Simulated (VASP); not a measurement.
# HfZn2 (Fd-3m) in VASP: a series of runs

Aim: see how the results for HfZn2 move with the level of theory and the settings. Levels: PBEsol, r2SCAN. Tasks: single point.

All numbers are computed with VASP 6.6.1; they aren't measurements. Logs are shortened: lines on timing, memory, paths and dates and some standing lists are left out, and cuts for length are marked.

### Step 1. The cell of the first run

Symmetry: Fd-3m, No. 227, cubic system. Conventional cell: a = 7.247 Å, b = 7.247 Å, c = 7.247 Å, α = 90.00°, β = 90.00°, γ = 90.00°. Within 4.0 Å of Hf (site symmetry -43m) lie 12 Zn at 3.00 Å and 4 Hf at 3.14 Å. Within 3.4 Å of Zn (site symmetry -3m) lie 6 Zn at 2.56 Å and 6 Hf at 3.00 Å.

### Step 2. Single point, PBEsol

Input file INCAR:

```
PREC = Accurate
ENCUT = 520
EDIFF = 1E-6
ISMEAR = 1
SIGMA = 0.025
LREAL = False
LASPH = True
NELM = 60
ALGO = Normal
ISIF = 2
LWAVE = False
LCHARG = True
GGA = PS
LELF = True
LVHAR = True
NBANDS = 43
```

Input file KPOINTS:

```
Automatic mesh
0
Gamma
  4 4 4
```

Input file POSCAR:

```
HfZn2
1.0
    0.0000000000      3.6236980000      3.6236980000
    3.6236980000      0.0000000000      3.6236980000
    3.6236980000      3.6236980000      0.0000000000
Hf Zn
2 4
Direct
    0.0000000000      0.0000000000      0.0000000000
    0.2500000000      0.2500000000      0.2500000000
    0.6250000000      0.6250000000      0.6250000000
    0.1250000000      0.6250000000      0.6250000000
    0.6250000000      0.6250000000      0.1250000000
    0.6250000000      0.1250000000      0.6250000000
```

Potentials or basis: VASP PAW PBE potentials, release 64 (Hf_pv, Zn).

On the command line:

```bash
> cat potpaw_PBE.64/Hf_pv/POTCAR potpaw_PBE.64/Zn/POTCAR > POTCAR
> mpirun -np 1 vasp_std > vasp.out
```

OUTCAR:

```text
PREC = Accurate
   ENCUT = 520
   EDIFF = 1E-6
   ISMEAR = 1
   LREAL = False
   LASPH = True
   NELM = 60
   ISIF = 2
   GGA = PS

 ion  position               nearest neighbor table
   1  0.000  0.000  0.000-   4 3.00   5 3.00   6 3.00   3 3.00   4 3.00   5 3.00   3 3.00   4 3.00
                             6 3.00   3 3.00   5 3.00   6 3.00   2 3.14   2 3.14   2 3.14   2 3.14
   2  0.250  0.250  0.250-   4 3.00   5 3.00   6 3.00   3 3.00   4 3.00   6 3.00   3 3.00   4 3.00
                             5 3.00   3 3.00   5 3.00   6 3.00   1 3.14   1 3.14   1 3.14   1 3.14
   3  0.625  0.625  0.625-   4 2.56   5 2.56   6 2.56   5 2.56   6 2.56   4 2.56   1 3.00   2 3.00
                             1 3.00   2 3.00   1 3.00   2 3.00
   4  0.125  0.625  0.625-   3 2.56   5 2.56   6 2.56   3 2.56   5 2.56   6 2.56   1 3.00   2 3.00
                             2 3.00   1 3.00   2 3.00   1 3.00
   5  0.625  0.625  0.125-   3 2.56   3 2.56   4 2.56   6 2.56   6 2.56   4 2.56   1 3.00   2 3.00
                             1 3.00   2 3.00   1 3.00   2 3.00
   6  0.625  0.125  0.625-   3 2.56   5 2.56   3 2.56   4 2.56   5 2.56   4 2.56   1 3.00   2 3.00
                             1 3.00   2 3.00   1 3.00   2 3.00

  LATTYP: Found a face centered cubic cell.
 ALAT       =     7.2473960000

  Lattice vectors:

 A1 = (   0.0000000000,   3.6236980000,   3.6236980000)
 A2 = (   3.6236980000,   0.0000000000,   3.6236980000)
 A3 = (   3.6236980000,   3.6236980000,   0.0000000000)

Analysis of symmetry for initial positions (statically):
=====================================================================
 Subroutine PRICEL returns:
 Original cell was already a primitive cell.

 Routine SETGRP: Setting up the symmetry group for a
 face centered cubic supercell.

 Subroutine GETGRP returns: Found 48 space group operations
 (whereof 24 operations were pure point group operations)
 out of a pool of 48 trial point group operations.

The static configuration has the point symmetry T_d .
 The point group associated with its full space group is O_h .

Analysis of symmetry for dynamics (positions and initial velocities):
=====================================================================
 Subroutine PRICEL returns:
 Original cell was already a primitive cell.

 Routine SETGRP: Setting up the symmetry group for a
 face centered cubic supercell.

 Subroutine GETGRP returns: Found 48 space group operations
 (whereof 24 operations were pure point group operations)
 out of a pool of 48 trial point group operations.

The dynamic configuration has the point symmetry T_d .
 The point group associated with its full space group is O_h .

 Subroutine INISYM returns: Found 48 space group operations
 (whereof 24 operations are pure point group operations),
 and found     1 'primitive' translations

----------------------------------------------------------------------------------------

                                     Primitive cell

  volume of cell :      95.1669

  direct lattice vectors                    reciprocal lattice vectors
     0.000000000  3.623698000  3.623698000    -0.137980593  0.137980593  0.137980593
     3.623698000  0.000000000  3.623698000     0.137980593 -0.137980593  0.137980593
     3.623698000  3.623698000  0.000000000     0.137980593  0.137980593 -0.137980593

  length of vectors
     5.124682858  5.124682858  5.124682858     0.238989398  0.238989398  0.238989398

  position of ions in fractional coordinates (direct lattice)
     0.000000000  0.000000000  0.000000000
     0.250000000  0.250000000  0.250000000
     0.625000000  0.625000000  0.625000000
     0.125000000  0.625000000  0.625000000
     0.625000000  0.625000000  0.125000000
     0.625000000  0.125000000  0.625000000

  ion indices of the primitive-cell ions
   primitive index   ion index
                 1           1
                 2           2
                 3           3
                 4           4
                 5           5
                 6           6

----------------------------------------------------------------------------------------

 KPOINTS: Automatic mesh

Automatic generation of k-mesh.
 Grid dimensions read from file:
 generate k-points for:    4    4    4

 Generating k-lattice:

  Cartesian coordinates                     Fractional coordinates (reciprocal lattice)
    -0.034495148  0.034495148  0.034495148     0.250000000  0.000000000  0.000000000
     0.034495148 -0.034495148  0.034495148     0.000000000  0.250000000  0.000000000
     0.034495148  0.034495148 -0.034495148     0.000000000  0.000000000  0.250000000

  Length of vectors
     0.059747350  0.059747350  0.059747350

  Shift w.r.t. Gamma in fractional coordinates (k-lattice)
     0.000000000  0.000000000  0.000000000

 Subroutine IBZKPT returns following result:
 ===========================================

 Found      8 irreducible k-points:

 Following reciprocal coordinates:
            Coordinates               Weight
  0.000000  0.000000  0.000000      1.000000
  0.250000  0.000000  0.000000      8.000000
  0.500000  0.000000  0.000000      4.000000
  0.250000  0.250000  0.000000      6.000000
  0.500000  0.250000  0.000000     24.000000
 -0.250000  0.250000  0.000000     12.000000
  0.500000  0.500000  0.000000      3.000000
 -0.250000  0.500000  0.250000      6.000000
   k-points           NKPTS =      8   k-points in BZ     NKDIM =      8   number of bands    NBANDS=     43
   number of dos      NEDOS =    301   number of ions     NIONS =      6
   total plane-waves  NPLWV =  64000
   dimension x,y,z NGX =    40 NGY =   40 NGZ =   40
   dimension x,y,z NGXF=    80 NGYF=   80 NGZF=   80
   ions per type =               2   4
   NGX,Y,Z   is equivalent  to a cutoff of  12.98, 12.98, 12.98 a.u.
   NGXF,Y,Z  is equivalent  to a cutoff of  25.95, 25.95, 25.95 a.u.
 SYSTEM =  unknown system
   PREC   = accura    normal or accurate (medium, high low for compatibility)
   ISTART =      0    job   : 0-new  1-cont  2-samecut
   ICHARG =      2    charge: 1-file 2-atom 10-const
   ISPIN  =      1    spin polarized calculation?
   LNONCOLLINEAR =      F non collinear calculations
   LSORBIT =      F    spin-orbit coupling
   LASPH  =      T    aspherical Exc in radial PAW
   ENCUT  =  520.0 eV  38.22 Ry    6.18 a.u.   9.53  9.53  9.53*2*pi/ulx,y,z
   NELM   =     60;   NELMIN=  2; NELMDL= -5     # of ELM steps
   EDIFF  = 0.1E-05   stopping-criterion for ELM
   LREAL  =      F    real-space projection
   EDIFFG = 0.1E-04   stopping-criterion for IOM
   NSW    =      0    number of steps for IOM
   IBRION =     -1    ionic relax: 0-MD 1-quasi-New 2-CG
   NFREE  =      0    steps in history (QN), initial steepest desc. (CG)
   ISIF   =      2    stress and relaxation
   ISYM   =      2    0-nonsym 1-usesym 2-fastsym
   POTIM  = 0.5000    time-step for ionic-motion
   TEBEG  =    0.0;   TEEND  =   0.0 temperature during run
   PSTRESS=    0.0 pullay stress
   NELECT =      68.0000    total number of electrons
   NUPDOWN=      -1.0000    fix difference up-down
   EMIN   =  10.00;   EMAX   =-10.00  energy-range for DOS
   EFERMI =   0.00;   METHOD = LEGACY
   ISMEAR =     1;   SIGMA  =   0.03  broadening in eV -4-tet -1-fermi 0-gaus
   EFERMI_NEDOS =   21; number of points for ismear=-14 and -15
   IALGO  =     38    algorithm
   IMIX   =      4    mixing-type and parameters
     AMIX     =   0.40;   BMIX     =  1.00
     AMIX_MAG =   1.60;   BMIX_MAG =  1.00
  volume/ion in A,a.u.               =      15.86       107.04
  Fermi-wavevector in a.u.,A,eV,Ry     =   1.463578  2.765761 29.144494  2.142060
  Thomas-Fermi vector in A             =   2.579656
   LORBIT       =      0    0 simple, 1 ext, 2 COOP (PROOUT), +10 PAW based schemes
   GGA     = PS    functional components
   LHFCALC =     F    Hartree Fock is set to
   AEXX    =    0.0000 exact exchange contribution
   IVDW    =     0    specifies the selected vdW correction
   LEPSILON=     F    determine dielectric tensor
   LRPA    =     F    only Hartree local field effects (RPA)
 non-spin polarized calculation
 Methfessel and Paxton  Order N= 1 SIGMA  =   0.03
  energy-cutoff  :      520.00
  volume of cell :       95.17
 maximum number of plane-waves:      2637
 NGX is ok and might be reduce to    40
   NGX = 19   NGY = 19   NGZ = 19

 number of electron      68.0000041 magnetization

 Free energy of the ion-electron system (eV)
  ---------------------------------------------------
  ext. energy  EPLUGINS =         0.00000000
  ---------------------------------------------------
  free energy    TOTEN  =       -28.70025281 eV

  energy without entropy =      -28.69863723  energy(sigma->0) =      -28.69971428

 E-fermi :   3.9780     XC(G=0): -12.1184

 val. band max:        3.9731575374   @ k =  -0.2500   0.5000   0.2500
 cond. band min:       4.0601447062   @ k =   0.5000   0.2500   0.0000
 fundamental gap:      0.0869871688
 Fermi energy:         3.9780322709

 k-point     1 :       0.0000    0.0000    0.0000
  band No.  band energies     occupation
      1     -26.5119      2.00000
      2     -26.5119      2.00000
      3     -26.5119      2.00000
      4     -26.2714      2.00000
      5     -26.2714      2.00000
      6     -26.2714      2.00000
[... 35 lines left out ...]
     42       8.2957      0.00000
     43      10.8835      0.00000

 k-point     2 :       0.2500    0.0000    0.0000
  band No.  band energies     occupation
      1     -26.5253      2.00000
      2     -26.5253      2.00000
      3     -26.5098      2.00000
      4     -26.2772      2.00000
      5     -26.2578      2.00000
      6     -26.2578      2.00000
[... 35 lines left out ...]
     42       8.4228      0.00000
     43       9.2305      0.00000

 k-point     3 :       0.5000    0.0000    0.0000
  band No.  band energies     occupation
      1     -26.5375      2.00000
      2     -26.5375      2.00000
      3     -26.5098      2.00000
      4     -26.2809      2.00000
      5     -26.2454      2.00000
      6     -26.2454      2.00000
[... 35 lines left out ...]
     42       9.4355      0.00000
     43       9.4355      0.00000

 k-point     4 :       0.2500    0.2500    0.0000
  band No.  band energies     occupation
      1     -26.5404      2.00000
      2     -26.5404      2.00000
      3     -26.4777      2.00000
      4     -26.3099      2.00000
      5     -26.2430      2.00000
      6     -26.2430      2.00000
[... 35 lines left out ...]
     42       9.0130      0.00000
     43       9.0161      0.00000

 k-point     5 :       0.5000    0.2500    0.0000
  band No.  band energies     occupation
      1     -26.5628      2.00000
      2     -26.5516      2.00000
      3     -26.4518      2.00000
      4     -26.3371      2.00000
      5     -26.2316      2.00000
      6     -26.2226      2.00000
[... 35 lines left out ...]
     42       9.1140      0.00000
     43       9.8361      0.00000

 k-point     6 :      -0.2500    0.2500    0.0000
  band No.  band energies     occupation
      1     -26.5602      2.00000
      2     -26.5377      2.00000
      3     -26.4736      2.00000
      4     -26.3142      2.00000
      5     -26.2452      2.00000
      6     -26.2256      2.00000
[... 35 lines left out ...]
     42       8.5889      0.00000
     43       9.2973      0.00000

 k-point     7 :       0.5000    0.5000    0.0000
  band No.  band energies     occupation
      1     -26.5646      2.00000
      2     -26.5646      2.00000
      3     -26.3959      2.00000
      4     -26.3959      2.00000
      5     -26.2189      2.00000
      6     -26.2189      2.00000
[... 35 lines left out ...]
     42       8.6008      0.00000
     43      11.7738      0.00000

 k-point     8 :      -0.2500    0.5000    0.2500
  band No.  band energies     occupation
      1     -26.5658      2.00000
      2     -26.5658      2.00000
      3     -26.3943      2.00000
      4     -26.3943      2.00000
      5     -26.2192      2.00000
      6     -26.2192      2.00000
[... 35 lines left out ...]
     42       9.5314      0.00000
     43       9.8093      0.00000

------------------------ aborting loop because EDIFF is reached ----------------------------------------

  FORCE on cell =-STRESS in cart. coord.  units (eV):
  Direction    XX          YY          ZZ          XY          YZ          ZX
  --------------------------------------------------------------------------------------
  -------------------------------------------------------------------------------------
  Total       -0.3303748     -0.3303748     -0.3303748      0.0000000      0.0000000     -0.0000000
  in kB       -5.5620069     -5.5620069     -5.5620069      0.0000000      0.0000000     -0.0000000
  external PRESSURE =      -5.5620069 kB  Pullay stress =       0.0000000 kB

 VOLUME and BASIS-vectors are now :
 -----------------------------------------------------------------------------
  energy-cutoff  :      520.00
  volume of cell :       95.17
      direct lattice vectors                 reciprocal lattice vectors
     0.000000000  3.623698000  3.623698000    -0.137980593  0.137980593  0.137980593
     3.623698000  0.000000000  3.623698000     0.137980593 -0.137980593  0.137980593
     3.623698000  3.623698000  0.000000000     0.137980593  0.137980593 -0.137980593

 POSITION                                       TOTAL-FORCE (eV/Angst)
 -----------------------------------------------------------------------------------
      0.00000      0.00000      0.00000        -0.000000      0.000000     -0.000000
      1.81185      1.81185      1.81185         0.000000     -0.000000     -0.000000
      4.52962      4.52962      4.52962         0.000000     -0.000000      0.000000
      4.52962      2.71777      2.71777         0.000000     -0.000000      0.000000
      2.71777      2.71777      4.52962         0.000000     -0.000000      0.000000
      2.71777      4.52962      2.71777         0.000000     -0.000000      0.000000
 -----------------------------------------------------------------------------------
    total drift:                                0.000000      0.000000      0.000000

  FREE ENERGIE OF THE ION-ELECTRON SYSTEM (eV)
  ---------------------------------------------------
  free  energy   TOTEN  =       -28.7002528111 eV

  energy  without entropy=      -28.6986372258  energy(sigma->0) =      -28.69971428
```

Wall time 90 s (1 thread of AMD EPYC 7R43 (Zen 3), shared host); peak memory 0.2 GiB.

What came out:

```yaml
Free_energy: -28.7003 eV
Pressure: -0.6 GPa
Band_gap_on_the_k_mesh: zero (band 34 reaches 4.46 eV, above the bottom of band 35 at 2.95 eV)
```

Levels at points of the mesh, in eV from the Fermi level:
| k point | band 31 | band 32 | band 33 | band 34 | band 35 | band 36 | band 37 | band 38 | band 39 | band 40 |
| --- | --- | --- | --- | --- | --- | --- | --- | --- | --- | --- |
| (0.00, 0.00, 0.00) | -1.76 | -1.76 | -1.76 | -1.03 | -1.03 | -1.03 | 2.51 | 4.08 | 4.08 | 4.08 |
| (0.50, 0.00, 0.00) | -2.22 | -0.81 | -0.81 | -0.10 | -0.02 | -0.02 | 3.11 | 3.11 | 3.87 | 4.67 |
| (0.50, 0.50, 0.00) | -2.49 | -2.49 | 0.49 | 0.49 | 0.84 | 0.84 | 2.64 | 2.64 | 2.81 | 2.81 |

Caveat: the k points lie up to 0.38 Å⁻¹ apart; the PAW data sets were made with another functional, which shifts forces and pressure a little; spin-orbit coupling is left out, which moves the levels of the heavy elements.

(Continued in part 2 of 2.)
